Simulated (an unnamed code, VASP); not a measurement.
## Two plane-wave programs on BiO

INCAR

```
PREC = Accurate ; ENCUT = 520
EDIFF = 1E-7 ; ISMEAR = -1
SIGMA = 0.05 ; LREAL = False
LASPH = True ; NELM = 100
ALGO = Normal ; ISIF = 2
LWAVE = False ; LCHARG = False
GGA = PS ; NBANDS = 18
```

The input KPOINTS:

```
regular mesh
0
Gamma
  8 8 8
```

File POSCAR:

```
BiO
1.0
    1.9998985427      1.1546419620      3.1223286876
   -1.9998985427      1.1546419620      3.1223286876
    0.0000000000     -2.3092839240      3.1223286876
Bi O
1 1
Direct
    0.0127520000      0.0134100000     -0.0038350000
    0.2699080000      0.2734030000      0.2604060000
```

File input.yaml:

```yaml
crystal:
  lattice:
    - [1.9998985427, 1.154641962, 3.1223286876]
    - [-1.9998985427, 1.154641962, 3.1223286876]
    - [0.0, -2.309283924, 3.1223286876]
  atoms:
    - { symbol: Bi, position: [0.012752, 0.01341, -0.003835] }
    - { symbol: O, position: [0.269908, 0.273403, 0.260406] }
hamiltonian:
  xc: pbesol
  pseudopotentials: { kind: paw }
kpoints:
  mp_grid: { grid: [8, 8, 8] }
scf:
  occupations: { method: fermi_dirac, width: 0.05 }
output:
  forces: true
  stress: true
  eigenvalues: true
  write_density: true
  write_potential: true
  elf: true
  volumetric_format: npy
```

Change from the starting cell: atoms moved at random, drawn with an rms of 0.05 Å.

Alike in both runs: task single point; functional PBEsol; k mesh 8 × 8 × 8; occupations fermi-dirac, width 0.05 eV; no spin polarisation.

```csv
,VASP,unnamed code
version,VASP 6.6.1,unnamed code
potentials or method,"VASP PAW PBE potentials, release 64 (Bi_d, O)",unnamed-code PAW
plane-wave cutoff (eV),520,420
valence electrons in the cell,21,21
```

|  | VASP | unnamed code | unnamed code less VASP |
| --- | --- | --- | --- |
| gap on the k mesh at the Fermi level (eV) | none | none | - |
| pressure (GPa) | -2.9 | -2.9 | -0.01 |
| largest component of the traceless stress (GPa) | 0.11 | 0.11 | +0.002 |
| rms of the force components (eV/Å) | 0.023 | 0.022 | -0.0009 |

Atom by atom the forces differ by 0.001 eV/Å (rms over components). A gap of «none» marks a metal or a gap that the smearing closes. The functional is the same, so the differences come from potentials, cutoffs and numerics.

Caveats: spin-orbit coupling is left out, which moves the levels of the heavy elements; an odd number of electrons without spin polarisation forces a metal; a magnetic or distorted state may lie lower; the PAW data sets were made with another functional, which shifts forces and pressure a little (VASP); the pressure holds a Pulay correction of +0.3 GPa for the finite cutoff (unnamed code); the PAW data sets come from PBE, with cores solved anew for the run's functional, which leaves a small shift of forces and pressure (unnamed code).

Time and hardware:

- unnamed code: 19 s of wall time on 1 thread of an Intel Xeon at 2.3 GHz, started by `dft run input.yaml --threads 1 --pin off --max-ram 3584MiB --backend cpu --events-out ev --progress --plain --runs-dir out`.

Each time is that of a single run on a host shared with other jobs, which can slow it. A time includes anything else that the run computed. The unnamed code was a development build. These times show the scale of the cost.
